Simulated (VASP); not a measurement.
# SnAs (Fm-3m) in VASP: relaxation of cell and atoms with r2SCAN

Aim: the relaxation of cell and atoms of SnAs with r2SCAN.

Everything below comes from runs of VASP 6.6.1. Logs are shortened: lines on timing, memory, paths and dates and some standing lists are left out, and cuts for length are marked.

## (1) Starting point

The structure is cubic, space group Fm-3m (No. 225). Conventional cell: a = 5.681 Å, b = 5.681 Å, c = 5.681 Å, α = 90.00°, β = 90.00°, γ = 90.00°. Around Sn (site symmetry m-3m) lie 6 As at 2.84 Å. Around As (site symmetry m-3m) lie 6 Sn at 2.84 Å.

## (2) Relaxation of cell and atoms, r2SCAN

Contents of POSCAR:

```
SnAs
1.0
    0.0000000000      2.8405000000      2.8405000000
    2.8405000000      0.0000000000      2.8405000000
    2.8405000000      2.8405000000      0.0000000000
Sn As
1 1
Direct
    0.0000000000      0.0000000000      0.0000000000
    0.5000000000      0.5000000000      0.5000000000
```

Contents of INCAR.step1:

```
  ALGO = Normal
  EDIFF = 1E-4
  ENCUT = 600
  GGA = PE
  ISMEAR = 0
  LASPH = T
  LCHARG = F
  LREAL = F
  LWAVE = T
  NELM = 100
  PREC = Accurate
  SIGMA = 0.1
```

Contents of INCAR.step2:

```
  ALGO = Normal
  EDIFF = 1E-6
  EDIFFG = -0.005
  ENCUT = 600
  IBRION = 2
  ISIF = 3
  ISMEAR = 0
  ISTART = 1
  LASPH = T
  LCHARG = F
  LMIXTAU = T
  LREAL = F
  LWAVE = F
  METAGGA = R2SCAN
  NELM = 100
  NSW = 100
  PREC = Accurate
  SIGMA = 0.1
```

Contents of KPOINTS:

```
k-points
0
Gamma
  12 12 12
```

Potentials or basis: VASP PAW PBE potentials, release 64 (Sn_d, As).

Launch:

```console
> cat potpaw_PBE.64/Sn_d/POTCAR potpaw_PBE.64/As/POTCAR > POTCAR
> cp INCAR.step1 INCAR
> mpirun -np 1 vasp_std > vasp.out
> cp INCAR.step2 INCAR
> mpirun -np 1 vasp_std > vasp.out
```

OUTCAR:

```text
EDIFF = 1E-6
   EDIFFG = -0.005
   ENCUT = 600
   IBRION = 2
   ISIF = 3
   ISMEAR = 0
   ISTART = 1
   LASPH = T
   LREAL = F
   METAGGA = R2SCAN
   NELM = 100
   NSW = 100
   PREC = Accurate

 ion  position               nearest neighbor table
   1  0.000  0.000  0.000-   2 2.84   2 2.84   2 2.84   2 2.84   2 2.84   2 2.84
   2  0.500  0.500  0.500-   1 2.84   1 2.84   1 2.84   1 2.84   1 2.84   1 2.84

  LATTYP: Found a face centered cubic cell.
 ALAT       =     5.6810000000

  Lattice vectors:

 A1 = (   0.0000000000,   2.8405000000,   2.8405000000)
 A2 = (   2.8405000000,   0.0000000000,   2.8405000000)
 A3 = (   2.8405000000,   2.8405000000,   0.0000000000)

Analysis of symmetry for initial positions (statically):
=====================================================================
 Subroutine PRICEL returns:
 Original cell was already a primitive cell.

 Routine SETGRP: Setting up the symmetry group for a
 face centered cubic supercell.

 Subroutine GETGRP returns: Found 48 space group operations
 (whereof 48 operations were pure point group operations)
 out of a pool of 48 trial point group operations.

The static configuration has the point symmetry O_h .

Analysis of symmetry for dynamics (positions and initial velocities):
=====================================================================
 Subroutine PRICEL returns:
 Original cell was already a primitive cell.

 Routine SETGRP: Setting up the symmetry group for a
 face centered cubic supercell.

 Subroutine GETGRP returns: Found 48 space group operations
 (whereof 48 operations were pure point group operations)
 out of a pool of 48 trial point group operations.

The dynamic configuration has the point symmetry O_h .

 Subroutine INISYM returns: Found 48 space group operations
 (whereof 48 operations are pure point group operations),
 and found     1 'primitive' translations

----------------------------------------------------------------------------------------

                                     Primitive cell

  volume of cell :      45.8368

  direct lattice vectors                    reciprocal lattice vectors
     0.000000000  2.840500000  2.840500000    -0.176025348  0.176025348  0.176025348
     2.840500000  0.000000000  2.840500000     0.176025348 -0.176025348  0.176025348
     2.840500000  2.840500000  0.000000000     0.176025348  0.176025348 -0.176025348

  length of vectors
     4.017073624  4.017073624  4.017073624     0.304884846  0.304884846  0.304884846

  position of ions in fractional coordinates (direct lattice)
     0.000000000  0.000000000  0.000000000
     0.500000000  0.500000000  0.500000000

  ion indices of the primitive-cell ions
   primitive index   ion index
                 1           1
                 2           2

----------------------------------------------------------------------------------------

 KPOINTS: k-points

Automatic generation of k-mesh.
 Grid dimensions read from file:
 generate k-points for:   12   12   12

 Generating k-lattice:

  Cartesian coordinates                     Fractional coordinates (reciprocal lattice)
    -0.014668779  0.014668779  0.014668779     0.083333333  0.000000000  0.000000000
     0.014668779 -0.014668779  0.014668779     0.000000000  0.083333333  0.000000000
     0.014668779  0.014668779 -0.014668779     0.000000000  0.000000000  0.083333333

  Length of vectors
     0.025407070  0.025407070  0.025407070

  Shift w.r.t. Gamma in fractional coordinates (k-lattice)
     0.000000000  0.000000000  0.000000000

 Subroutine IBZKPT returns following result:
 ===========================================

 Found     72 irreducible k-points:

 Following reciprocal coordinates:
            Coordinates               Weight
  0.000000  0.000000  0.000000      1.000000
  0.083333  0.000000  0.000000      8.000000
  0.166667  0.000000  0.000000      8.000000
  0.250000  0.000000  0.000000      8.000000
  0.333333  0.000000  0.000000      8.000000
  0.416667  0.000000  0.000000      8.000000
[... 16 lines left out ...]
  0.500000  0.166667  0.000000     24.000000
 -0.416667  0.166667  0.000000     24.000000
 [... further k-points ...]
   k-points           NKPTS =     72   k-points in BZ     NKDIM =     72   number of bands    NBANDS=     13
   number of dos      NEDOS =    301   number of ions     NIONS =      2
   total plane-waves  NPLWV =  32768
   dimension x,y,z NGX =    32 NGY =   32 NGZ =   32
   dimension x,y,z NGXF=    64 NGYF=   64 NGZF=   64
   ions per type =               1   1
   NGX,Y,Z   is equivalent  to a cutoff of  13.24, 13.24, 13.24 a.u.
   NGXF,Y,Z  is equivalent  to a cutoff of  26.49, 26.49, 26.49 a.u.
 SYSTEM =  unknown system
   PREC   = accura    normal or accurate (medium, high low for compatibility)
   ISTART =      1    job   : 0-new  1-cont  2-samecut
   ICHARG =      0    charge: 1-file 2-atom 10-const
   ISPIN  =      1    spin polarized calculation?
   LNONCOLLINEAR =      F non collinear calculations
   LSORBIT =      F    spin-orbit coupling
   LASPH  =      T    aspherical Exc in radial PAW
   ENCUT  =  600.0 eV  44.10 Ry    6.64 a.u.   8.02  8.02  8.02*2*pi/ulx,y,z
   NELM   =    100;   NELMIN=  2; NELMDL=  0     # of ELM steps
   EDIFF  = 0.1E-05   stopping-criterion for ELM
   LREAL  =      F    real-space projection
   EDIFFG = -.5E-02   stopping-criterion for IOM
   NSW    =    100    number of steps for IOM
   IBRION =      2    ionic relax: 0-MD 1-quasi-New 2-CG
   NFREE  =      1    steps in history (QN), initial steepest desc. (CG)
   ISIF   =      3    stress and relaxation
   ISYM   =      2    0-nonsym 1-usesym 2-fastsym
   POTIM  = 0.5000    time-step for ionic-motion
   TEBEG  =    0.0;   TEEND  =   0.0 temperature during run
   PSTRESS=    0.0 pullay stress
   NELECT =      19.0000    total number of electrons
   NUPDOWN=      -1.0000    fix difference up-down
   EMIN   =  10.00;   EMAX   =-10.00  energy-range for DOS
   EFERMI =   0.00;   METHOD = LEGACY
   ISMEAR =     0;   SIGMA  =   0.10  broadening in eV -4-tet -1-fermi 0-gaus
   EFERMI_NEDOS =   21; number of points for ismear=-14 and -15
   IALGO  =     38    algorithm
   IMIX   =      4    mixing-type and parameters
     AMIX     =   0.40;   BMIX     =  1.00
     AMIX_MAG =   1.60;   BMIX_MAG =  1.00
  volume/ion in A,a.u.               =      22.92       154.66
  Fermi-wavevector in a.u.,A,eV,Ry     =   1.220641  2.306677 20.272193  1.489964
  Thomas-Fermi vector in A             =   2.355851
   LORBIT       =      0    0 simple, 1 ext, 2 COOP (PROOUT), +10 PAW based schemes
   METAGGA = R2SCAN    functional components
   LHFCALC =     F    Hartree Fock is set to
   AEXX    =    0.0000 exact exchange contribution
   IVDW    =     0    specifies the selected vdW correction
   LEPSILON=     F    determine dielectric tensor
   LRPA    =     F    only Hartree local field effects (RPA)
 conjugate gradient relaxation of ions
 non-spin polarized calculation
 Gauss-broadening in eV      SIGMA  =   0.10
  energy-cutoff  :      600.00
  volume of cell :       45.84
 maximum number of plane-waves:      1550
   NGX = 17   NGY = 17   NGZ = 17

--------------------------------------- Ionic step        1  -------------------------------------------

 number of electron      19.0000005 magnetization

 Free energy of the ion-electron system (eV)
  ---------------------------------------------------
  ext. energy  EPLUGINS =         0.00000000
  ---------------------------------------------------
  free energy    TOTEN  =       -39.54990815 eV

  energy without entropy =      -39.54809899  energy(sigma->0) =      -39.54900357

------------------------ aborting loop because EDIFF is reached ----------------------------------------

  FORCE on cell =-STRESS in cart. coord.  units (eV):
  Direction    XX          YY          ZZ          XY          YZ          ZX
  --------------------------------------------------------------------------------------
  -------------------------------------------------------------------------------------
  Total        0.8195062      0.8195062      0.8195062     -0.0000000     -0.0000000      0.0000000
  in kB       28.6449764     28.6449764     28.6449764     -0.0000000     -0.0000000      0.0000000
  external PRESSURE =      28.6449764 kB  Pullay stress =       0.0000000 kB
[... 57 lines left out ...]
  energy  without entropy=      -39.5567791496  energy(sigma->0) =      -39.55786325

--------------------------------------- Ionic step        3  -------------------------------------------

 number of electron      19.0000004 magnetization

 Free energy of the ion-electron system (eV)
  ---------------------------------------------------
  ext. energy  EPLUGINS =         0.00000000
  ---------------------------------------------------
  free energy    TOTEN  =       -39.56437716 eV

  energy without entropy =      -39.56246056  energy(sigma->0) =      -39.56341886

 E-fermi :   6.8739     XC(G=0): -10.9055

 val. band max:        6.8348254322   @ k =  -0.4167   0.2500   0.0833
 cond. band min:       6.9851226520   @ k =  -0.0833   0.0833   0.0000
 fundamental gap:      0.1502972198
 Fermi energy:         6.8739109135

 k-point     1 :       0.0000    0.0000    0.0000
  band No.  band energies     occupation
      1     -15.4919      2.00000
      2     -15.4919      2.00000
      3     -15.4742      2.00000
      4     -15.4742      2.00000
      5     -15.4742      2.00000
      6      -6.8752      2.00000
      7       4.2567      2.00000
      8       5.5574      2.00000
      9       5.5574      2.00000
     10       5.5574      2.00000
     11      12.5596      0.00000
     12      12.5596      0.00000
     13      12.5596      0.00000
[... 353 lines left out ...]
 k-point    24 :      -0.4167    0.1667    0.0000
  band No.  band energies     occupation
      1     -15.5126      2.00000
      2     -15.5018      2.00000
      3     -15.4674      2.00000
      4     -15.4563      2.00000
      5     -15.4522      2.00000
      6      -4.5722      2.00000
      7      -1.5818      2.00000
      8       3.6758      2.00000
      9       5.2951      2.00000
     10       6.7288      1.95991
     11       9.4225      0.00000
     12       9.9120      0.00000
     13      12.3563      0.00000

 [... further k-points ...]

------------------------ aborting loop because EDIFF is reached ----------------------------------------

  FORCE on cell =-STRESS in cart. coord.  units (eV):
  Direction    XX          YY          ZZ          XY          YZ          ZX
  --------------------------------------------------------------------------------------
  -------------------------------------------------------------------------------------
  Total        0.0015739      0.0015739      0.0015739     -0.0000000     -0.0000000     -0.0000000
  in kB        0.0530668      0.0530668      0.0530668     -0.0000000     -0.0000000     -0.0000000
  external PRESSURE =       0.0530668 kB  Pullay stress =       0.0000000 kB
[... 17 lines left out ...]
  FREE ENERGIE OF THE ION-ELECTRON SYSTEM (eV)
  ---------------------------------------------------
  free  energy   TOTEN  =       -39.5643771594 eV

  energy  without entropy=      -39.5624605580  energy(sigma->0) =      -39.56341886

 reached required accuracy - stopping structural energy minimisation
```

Run time: 2.2 min. Hardware: 1 thread of Intel Xeon 6975P-C (Granite Rapids), shared host; peak memory 0.24 GiB.

What came out:

| Item | Value |
| --- | --- |
| Free energy | -39.5644 eV |
| Relaxed volume | 23.76 Å³/atom |
| Relaxed cell | a = 4.066 Å, b = 4.066 Å, c = 4.066 Å, α = 60.00°, β = 60.00°, γ = 60.00° |
| Space group after relaxing (to 0.05 Å) | Fm-3m (No. 225) |
| Energy gained by relaxing | 7.2 meV/atom |
| Ionic steps | 3 |
| Pressure after relaxing | 0.0 GPa |
| Band gap on the k mesh | none (metal or under the smearing width) |

Step by step:
| step | energy change (eV) | largest force (eV/Å) | pressure (GPa) | volume (Å³) |
| --- | --- | --- | --- | --- |
| 1 | 0.0000 | 0.0000 | 2.86 | 45.84 |
| 2 | -0.0090 | 0.0000 | -1.56 | 48.61 |
| 3 | -0.0145 | 0.0000 | 0.01 | 47.52 |

Final structure:
```cif
data_structure
_symmetry_space_group_name_H-M 'P 1'
_symmetry_Int_Tables_number 1
_cell_length_a 4.0656
_cell_length_b 4.0656
_cell_length_c 4.0656
_cell_angle_alpha 60.000
_cell_angle_beta 60.000
_cell_angle_gamma 60.000
_cell_volume 47.52
loop_
_atom_site_label
_atom_site_type_symbol
_atom_site_fract_x
_atom_site_fract_y
_atom_site_fract_z
_atom_site_occupancy
Sn1 Sn 0.00000 0.00000 0.00000 1
As1 As 0.50000 0.50000 0.50000 1
```

Levels at points of the mesh, in eV from the Fermi level:
```tsv
k point	band 6	band 7	band 8	band 9	band 10	band 11	band 12	band 13
(0.00, 0.00, 0.00)	-13.75	-2.62	-1.32	-1.32	-1.32	5.69	5.69	5.69
(0.50, 0.00, 0.00)	-11.63	-8.81	-0.81	-0.81	1.11	1.39	1.39	2.54
(0.50, 0.50, 0.00)	-11.05	-6.06	-5.71	-3.54	-3.54	3.06	7.82	7.82
```

Caveat: the PAW data sets were made with another functional, which shifts forces and pressure a little.
